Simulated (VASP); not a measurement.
# Dynamics of MoS2 at finite temperature, part 3 of 4

Wanted: temperature, pressure and structure of MoS2 along a short trajectory. The start is a cell from a database of measured crystal structures.

VASP 6.6.1; PBE, no spin polarisation; plane waves and PAW (Mo, S).

So far. Step 2 (Relax the host): An edge changed by 9 % against the database cell. Without a dispersion term, weakly bound directions of a crystal swell by this much or more. Step 3 (Relax the host again, on a new basis): The run ended after 18 ionic steps, 0.003 eV below its first step, once forces and stress met EDIFFG = -0.02.

The database entry behind the starting cell differs from later determinations by our own check (about 0.3 % long), so it need not match the best structure at ambient conditions.

## 4. Molecular dynamics

System of this step: MoS2. Symmetry: P6_3/mmc, No. 194, hexagonal system. The conventional cell has a = 3.184 Å, b = 3.184 Å, c = 13.764 Å, α = 90.00°, β = 90.00°, γ = 120.00°. Mo has 6 S at 2.41 Å nearest. S has 3 Mo at 2.41 Å nearest. Farther neighbours and most contacts between anions are not listed.

Few k-points, a looser threshold and, at fixed cell, a modest cutoff make many steps affordable, at some cost in the accuracy of forces and more in that of pressure. The electronic smearing is set to the highest ionic temperature of the stage, and to no less than 300 K.

INCAR reads:

```
SYSTEM = MoS2
PREC = Normal
ENCUT = 220
EDIFF = 1E-04
NELM = 120
ISMEAR = -1
SIGMA = 0.0517
LREAL = Auto
ALGO = VeryFast
GGA = PE
NBANDS = 96
LASPH = .TRUE.
LWAVE = .FALSE.
LCHARG = .FALSE.
NCORE = 4
IBRION = 0
NSW = 250
POTIM = 2
TEBEG = 600
TEEND = 600
ISYM = 0
ISIF = 2
NELMIN = 4
MAXMIX = 40
NBLOCK = 1
RANDOM_SEED = 684169 0 0
NWRITE = 1
MDALGO = 1
ANDERSEN_PROB = 0
```

POSCAR reads:

```
MoS2
1.0
    6.3673263880      0.0000000000      0.0000000000
   -3.1836631940      5.5142664062      0.0000000000
    0.0000000000      0.0000000000     13.7636090762
Mo S
8 16
Direct
    0.3333333334      0.1666666666      0.7500000000
    0.3333333333      0.6666666666      0.7500000000
    0.8333333334      0.1666666666      0.7500000000
    0.8333333333      0.6666666666      0.7500000000
    0.1666666666      0.3333333334      0.2500000000
    0.1666666666      0.8333333333      0.2500000000
    0.6666666667      0.3333333334      0.2500000000
    0.6666666666      0.8333333333      0.2500000000
    0.3333333334      0.1666666666      0.3635681551
    0.3333333333      0.6666666666      0.3635681551
    0.8333333334      0.1666666666      0.3635681551
    0.8333333333      0.6666666666      0.3635681551
    0.1666666666      0.3333333334      0.8635681551
    0.1666666666      0.8333333333      0.8635681551
    0.6666666667      0.3333333334      0.8635681551
    0.6666666666      0.8333333333      0.8635681551
    0.3333333334      0.1666666666      0.1364318449
    0.3333333333      0.6666666666      0.1364318449
    0.8333333334      0.1666666666      0.1364318449
    0.8333333333      0.6666666666      0.1364318449
    0.1666666666      0.3333333334      0.6364318449
    0.1666666666      0.8333333333      0.6364318449
    0.6666666667      0.3333333334      0.6364318449
    0.6666666666      0.8333333333      0.6364318449
```

KPOINTS reads:

```
Automatic mesh
0
Gamma
1 1 1
0 0 0
```

PAW data sets: Mo and S (PBE family, release 64).

Run with:

```console
> mpirun -np 4 vasp_gam
```

What it wrote:

```text
[banner, memory and clock lines left out]
running    4 mpi-ranks, on    1 nodes
 distrk:  each k-point on    4 cores,    1 groups
 distr:  one band on    4 cores,    1 groups

 POSCAR found type information on POSCAR MoS
 POSCAR found :  2 types and      24 ions
 LDA part: xc-table for (Slater+PW92), standard interpolation
 POSCAR, INCAR and KPOINTS ok, starting setup
 FFT: planning ... GRIDC
 FFT: planning ... GRID_SOFT
 FFT: planning ... GRID
 WAVECAR not read
 prediction of wavefunctions initialized - no I/O
 entering main loop
       N       E                     dE             d eps       ncg     rms          rms(c)
RMM:   1     0.139450211539E+04    0.13945E+04   -0.31737E+04    96   0.594E+02
RMM:   2     0.404932901285E+03   -0.98957E+03   -0.10080E+04    96   0.192E+02
RMM:   3     0.121244307973E+03   -0.28369E+03   -0.33511E+03    96   0.115E+02
RMM:   4    -0.107974166349E+02   -0.13204E+03   -0.12536E+03    96   0.821E+01
RMM:   5    -0.889804548701E+02   -0.78183E+02   -0.62467E+02    96   0.491E+01
RMM:   6    -0.131413167736E+03   -0.42433E+02   -0.34467E+02    96   0.365E+01
RMM:   7    -0.155020729313E+03   -0.23608E+02   -0.20671E+02    96   0.246E+01
RMM:   8    -0.167832812974E+03   -0.12812E+02   -0.11511E+02    96   0.186E+01
RMM:   9    -0.179746642480E+03   -0.11914E+02   -0.11631E+02   235   0.118E+01
RMM:  10    -0.180662819672E+03   -0.91618E+00   -0.12045E+01   238   0.340E+00
RMM:  11    -0.180826793203E+03   -0.16397E+00   -0.13886E+00   239   0.111E+00
RMM:  12    -0.180853008331E+03   -0.26215E-01   -0.26323E-01   229   0.429E-01    0.753E+01
RMM:  13    -0.171367753315E+03    0.94853E+01   -0.92816E+01   334   0.161E+01    0.316E+01
RMM:  14    -0.169253331526E+03    0.21144E+01   -0.31991E+01   315   0.851E+00    0.200E+01
RMM:  15    -0.167640624509E+03    0.16127E+01   -0.64425E+00   249   0.469E+00    0.151E+00
RMM:  16    -0.167640639207E+03   -0.14698E-04   -0.27121E-01   201   0.117E+00    0.992E-01
RMM:  17    -0.167632208375E+03    0.84308E-02   -0.53538E-02   200   0.567E-01    0.481E-01
RMM:  18    -0.167633486003E+03   -0.12776E-02   -0.19843E-02   209   0.315E-01    0.197E-01
RMM:  19    -0.167633649146E+03   -0.16314E-03   -0.55565E-03   225   0.150E-01    0.162E-01
RMM:  20    -0.167633667919E+03   -0.18774E-04   -0.16038E-03   212   0.804E-02    0.550E-02
RMM:  21    -0.167633711924E+03   -0.44005E-04   -0.37766E-04   143   0.399E-02
      1 T=   600. E= -.16585123E+03 F= -.16763371E+03 E0= -.16763371E+03  EK= 0.17825E+01 SP= 0.00E+00 SK= 0.00E+00
 bond charge predicted
       N       E                     dE             d eps       ncg     rms          rms(c)
RMM:   1    -0.167553922580E+03    0.79745E-01   -0.43102E+00   192   0.467E+00    0.113E+00
RMM:   2    -0.167600260156E+03   -0.46338E-01   -0.59378E-01   192   0.211E+00    0.522E-01
RMM:   3    -0.167612608782E+03   -0.12349E-01   -0.13289E-01   213   0.809E-01    0.588E-01
RMM:   4    -0.167611012850E+03    0.15959E-02   -0.18429E-02   199   0.342E-01    0.344E-01
RMM:   5    -0.167611605766E+03   -0.59292E-03   -0.17540E-02   192   0.268E-01    0.164E-01
RMM:   6    -0.167611352086E+03    0.25368E-03   -0.19366E-03   195   0.118E-01    0.139E-01
RMM:   7    -0.167610933547E+03    0.41854E-03   -0.85134E-04   189   0.528E-02    0.891E-02
RMM:   8    -0.167610663656E+03    0.26989E-03   -0.14890E-03   189   0.729E-02    0.233E-02
RMM:   9    -0.167610695459E+03   -0.31803E-04   -0.34474E-04   140   0.444E-02
      2 T=   591. E= -.16585221E+03 F= -.16761070E+03 E0= -.16761069E+03  EK= 0.17585E+01 SP= 0.00E+00 SK= 0.00E+00
[... from here on, the cycles between the ionic steps are left out ...]
      5 T=   493. E= -.16585138E+03 F= -.16731645E+03 E0= -.16731645E+03  EK= 0.14651E+01 SP= 0.00E+00 SK= 0.00E+00
      9 T=   302. E= -.16584819E+03 F= -.16674706E+03 E0= -.16674706E+03  EK= 0.89888E+00 SP= 0.00E+00 SK= 0.00E+00
     13 T=   225. E= -.16584790E+03 F= -.16651651E+03 E0= -.16651651E+03  EK= 0.66861E+00 SP= 0.00E+00 SK= 0.00E+00
     17 T=   263. E= -.16584885E+03 F= -.16663168E+03 E0= -.16663168E+03  EK= 0.78283E+00 SP= 0.00E+00 SK= 0.00E+00
     21 T=   317. E= -.16584902E+03 F= -.16679113E+03 E0= -.16679113E+03  EK= 0.94210E+00 SP= 0.00E+00 SK= 0.00E+00
     25 T=   353. E= -.16584930E+03 F= -.16689988E+03 E0= -.16689988E+03  EK= 0.10506E+01 SP= 0.00E+00 SK= 0.00E+00
     29 T=   362. E= -.16585011E+03 F= -.16692677E+03 E0= -.16692677E+03  EK= 0.10767E+01 SP= 0.00E+00 SK= 0.00E+00
     33 T=   314. E= -.16585069E+03 F= -.16678566E+03 E0= -.16678565E+03  EK= 0.93497E+00 SP= 0.00E+00 SK= 0.00E+00
     37 T=   230. E= -.16585011E+03 F= -.16653426E+03 E0= -.16653425E+03  EK= 0.68414E+00 SP= 0.00E+00 SK= 0.00E+00
     41 T=   196. E= -.16584999E+03 F= -.16643334E+03 E0= -.16643334E+03  EK= 0.58335E+00 SP= 0.00E+00 SK= 0.00E+00
     45 T=   248. E= -.16585108E+03 F= -.16658830E+03 E0= -.16658830E+03  EK= 0.73721E+00 SP= 0.00E+00 SK= 0.00E+00
     49 T=   322. E= -.16585173E+03 F= -.16680823E+03 E0= -.16680823E+03  EK= 0.95650E+00 SP= 0.00E+00 SK= 0.00E+00
     53 T=   361. E= -.16585164E+03 F= -.16692591E+03 E0= -.16692591E+03  EK= 0.10743E+01 SP= 0.00E+00 SK= 0.00E+00
     57 T=   358. E= -.16585132E+03 F= -.16691707E+03 E0= -.16691707E+03  EK= 0.10658E+01 SP= 0.00E+00 SK= 0.00E+00
     61 T=   328. E= -.16585098E+03 F= -.16682760E+03 E0= -.16682760E+03  EK= 0.97662E+00 SP= 0.00E+00 SK= 0.00E+00
     65 T=   303. E= -.16585068E+03 F= -.16675133E+03 E0= -.16675133E+03  EK= 0.90065E+00 SP= 0.00E+00 SK= 0.00E+00
     69 T=   304. E= -.16585113E+03 F= -.16675467E+03 E0= -.16675467E+03  EK= 0.90354E+00 SP= 0.00E+00 SK= 0.00E+00
     73 T=   328. E= -.16585175E+03 F= -.16682646E+03 E0= -.16682646E+03  EK= 0.97472E+00 SP= 0.00E+00 SK= 0.00E+00
     77 T=   367. E= -.16585237E+03 F= -.16694472E+03 E0= -.16694472E+03  EK= 0.10924E+01 SP= 0.00E+00 SK= 0.00E+00
     81 T=   419. E= -.16585324E+03 F= -.16709797E+03 E0= -.16709797E+03  EK= 0.12447E+01 SP= 0.00E+00 SK= 0.00E+00
     85 T=   452. E= -.16585428E+03 F= -.16719823E+03 E0= -.16719823E+03  EK= 0.13440E+01 SP= 0.00E+00 SK= 0.00E+00
     89 T=   428. E= -.16585424E+03 F= -.16712662E+03 E0= -.16712662E+03  EK= 0.12724E+01 SP= 0.00E+00 SK= 0.00E+00
     93 T=   357. E= -.16585344E+03 F= -.16691519E+03 E0= -.16691519E+03  EK= 0.10617E+01 SP= 0.00E+00 SK= 0.00E+00
     97 T=   293. E= -.16585303E+03 F= -.16672339E+03 E0= -.16672339E+03  EK= 0.87036E+00 SP= 0.00E+00 SK= 0.00E+00
    101 T=   267. E= -.16585283E+03 F= -.16664555E+03 E0= -.16664555E+03  EK= 0.79272E+00 SP= 0.00E+00 SK= 0.00E+00
    105 T=   276. E= -.16585287E+03 F= -.16667477E+03 E0= -.16667477E+03  EK= 0.82190E+00 SP= 0.00E+00 SK= 0.00E+00
    109 T=   307. E= -.16585340E+03 F= -.16676482E+03 E0= -.16676482E+03  EK= 0.91142E+00 SP= 0.00E+00 SK= 0.00E+00
    113 T=   322. E= -.16585439E+03 F= -.16681189E+03 E0= -.16681189E+03  EK= 0.95750E+00 SP= 0.00E+00 SK= 0.00E+00
    117 T=   279. E= -.16585477E+03 F= -.16668516E+03 E0= -.16668516E+03  EK= 0.83039E+00 SP= 0.00E+00 SK= 0.00E+00
    121 T=   196. E= -.16585385E+03 F= -.16643748E+03 E0= -.16643748E+03  EK= 0.58363E+00 SP= 0.00E+00 SK= 0.00E+00
    125 T=   180. E= -.16585361E+03 F= -.16638769E+03 E0= -.16638769E+03  EK= 0.53409E+00 SP= 0.00E+00 SK= 0.00E+00
    129 T=   278. E= -.16585538E+03 F= -.16668043E+03 E0= -.16668043E+03  EK= 0.82506E+00 SP= 0.00E+00 SK= 0.00E+00
    133 T=   392. E= -.16585687E+03 F= -.16702146E+03 E0= -.16702146E+03  EK= 0.11646E+01 SP= 0.00E+00 SK= 0.00E+00
    137 T=   424. E= -.16585676E+03 F= -.16711673E+03 E0= -.16711673E+03  EK= 0.12600E+01 SP= 0.00E+00 SK= 0.00E+00
    141 T=   370. E= -.16585620E+03 F= -.16695586E+03 E0= -.16695586E+03  EK= 0.10997E+01 SP= 0.00E+00 SK= 0.00E+00
    145 T=   287. E= -.16585499E+03 F= -.16670852E+03 E0= -.16670852E+03  EK= 0.85353E+00 SP= 0.00E+00 SK= 0.00E+00
    149 T=   251. E= -.16585462E+03 F= -.16659970E+03 E0= -.16659970E+03  EK= 0.74508E+00 SP= 0.00E+00 SK= 0.00E+00
    153 T=   298. E= -.16585546E+03 F= -.16674130E+03 E0= -.16674130E+03  EK= 0.88584E+00 SP= 0.00E+00 SK= 0.00E+00
    157 T=   386. E= -.16585697E+03 F= -.16700466E+03 E0= -.16700466E+03  EK= 0.11477E+01 SP= 0.00E+00 SK= 0.00E+00
    161 T=   431. E= -.16585797E+03 F= -.16713925E+03 E0= -.16713925E+03  EK= 0.12813E+01 SP= 0.00E+00 SK= 0.00E+00
    165 T=   404. E= -.16585774E+03 F= -.16705923E+03 E0= -.16705923E+03  EK= 0.12015E+01 SP= 0.00E+00 SK= 0.00E+00
    169 T=   355. E= -.16585788E+03 F= -.16691234E+03 E0= -.16691234E+03  EK= 0.10545E+01 SP= 0.00E+00 SK= 0.00E+00
    173 T=   317. E= -.16585849E+03 F= -.16680013E+03 E0= -.16680013E+03  EK= 0.94164E+00 SP= 0.00E+00 SK= 0.00E+00
    177 T=   284. E= -.16585805E+03 F= -.16670146E+03 E0= -.16670146E+03  EK= 0.84342E+00 SP= 0.00E+00 SK= 0.00E+00
    181 T=   284. E= -.16585771E+03 F= -.16670247E+03 E0= -.16670247E+03  EK= 0.84476E+00 SP= 0.00E+00 SK= 0.00E+00
    185 T=   332. E= -.16585861E+03 F= -.16684476E+03 E0= -.16684476E+03  EK= 0.98615E+00 SP= 0.00E+00 SK= 0.00E+00
    189 T=   355. E= -.16585912E+03 F= -.16691510E+03 E0= -.16691510E+03  EK= 0.10560E+01 SP= 0.00E+00 SK= 0.00E+00
    193 T=   310. E= -.16585858E+03 F= -.16678009E+03 E0= -.16678009E+03  EK= 0.92151E+00 SP= 0.00E+00 SK= 0.00E+00
    197 T=   234. E= -.16585801E+03 F= -.16655465E+03 E0= -.16655465E+03  EK= 0.69664E+00 SP= 0.00E+00 SK= 0.00E+00
    201 T=   183. E= -.16585818E+03 F= -.16640371E+03 E0= -.16640371E+03  EK= 0.54552E+00 SP= 0.00E+00 SK= 0.00E+00
    205 T=   190. E= -.16585861E+03 F= -.16642286E+03 E0= -.16642286E+03  EK= 0.56425E+00 SP= 0.00E+00 SK= 0.00E+00
    209 T=   254. E= -.16585956E+03 F= -.16661334E+03 E0= -.16661334E+03  EK= 0.75378E+00 SP= 0.00E+00 SK= 0.00E+00
    213 T=   342. E= -.16586069E+03 F= -.16687663E+03 E0= -.16687663E+03  EK= 0.10159E+01 SP= 0.00E+00 SK= 0.00E+00
    217 T=   401. E= -.16586173E+03 F= -.16705351E+03 E0= -.16705351E+03  EK= 0.11918E+01 SP= 0.00E+00 SK= 0.00E+00
    221 T=   391. E= -.16586176E+03 F= -.16702398E+03 E0= -.16702398E+03  EK= 0.11622E+01 SP= 0.00E+00 SK= 0.00E+00
    225 T=   328. E= -.16586066E+03 F= -.16683640E+03 E0= -.16683640E+03  EK= 0.97575E+00 SP= 0.00E+00 SK= 0.00E+00
    229 T=   278. E= -.16586005E+03 F= -.16668715E+03 E0= -.16668715E+03  EK= 0.82710E+00 SP= 0.00E+00 SK= 0.00E+00
    233 T=   284. E= -.16586012E+03 F= -.16670413E+03 E0= -.16670413E+03  EK= 0.84400E+00 SP= 0.00E+00 SK= 0.00E+00
    237 T=   332. E= -.16586054E+03 F= -.16684710E+03 E0= -.16684710E+03  EK= 0.98656E+00 SP= 0.00E+00 SK= 0.00E+00
    241 T=   392. E= -.16586107E+03 F= -.16702644E+03 E0= -.16702644E+03  EK= 0.11654E+01 SP= 0.00E+00 SK= 0.00E+00
    245 T=   434. E= -.16586219E+03 F= -.16715384E+03 E0= -.16715384E+03  EK= 0.12916E+01 SP= 0.00E+00 SK= 0.00E+00
    249 T=   415. E= -.16586314E+03 F= -.16709735E+03 E0= -.16709735E+03  EK= 0.12342E+01 SP= 0.00E+00 SK= 0.00E+00
Information: wavefunction orthogonal band   93  0.8936
 bond charge predicted
 prediction of wavefunctions
       N       E                     dE             d eps       ncg     rms          rms(c)
RMM:   1    -0.167041175830E+03    0.56165E-01   -0.61603E-02   244   0.338E-01    0.539E-02
RMM:   2    -0.167041808464E+03   -0.63263E-03   -0.66175E-03   221   0.179E-01    0.337E-02
RMM:   3    -0.167041966791E+03   -0.15833E-03   -0.16314E-03   194   0.692E-02    0.269E-02
RMM:   4    -0.167041979363E+03   -0.12571E-04   -0.16507E-04   123   0.272E-02
    250 T=   396. E= -.16586327E+03 F= -.16704198E+03 E0= -.16704198E+03  EK= 0.11787E+01 SP= 0.00E+00 SK= 0.00E+00
Information: wavefunction orthogonal band   78  0.8813
Information: wavefunction orthogonal band   86  0.8510
Information: wavefunction orthogonal band   88  0.8721
 bond charge predicted
 prediction of wavefunctions
 wavefunctions rotated
```

Elapsed: 11 min, on 4 MPI ranks of AMD EPYC 7R43, shared host; peak memory 0.38 GiB; 42 min of CPU time.

(Part 3 of 4 ends here.)

[Lines on the potential files, build, host, timing and source positions are cut from VASP's logs without a mark.]

[Logs are printed without paths, hosts, clocks, repeated set-up lines and the standing remarks that a program may print on its own settings, such as how far it seeks lower states.]

[Hosts, paths, dates, database ids (printed as entryN), source tags and the programs' standing remarks are cut or masked in the printed files.]

[Runs that stopped without an error message from VASP are left out.]
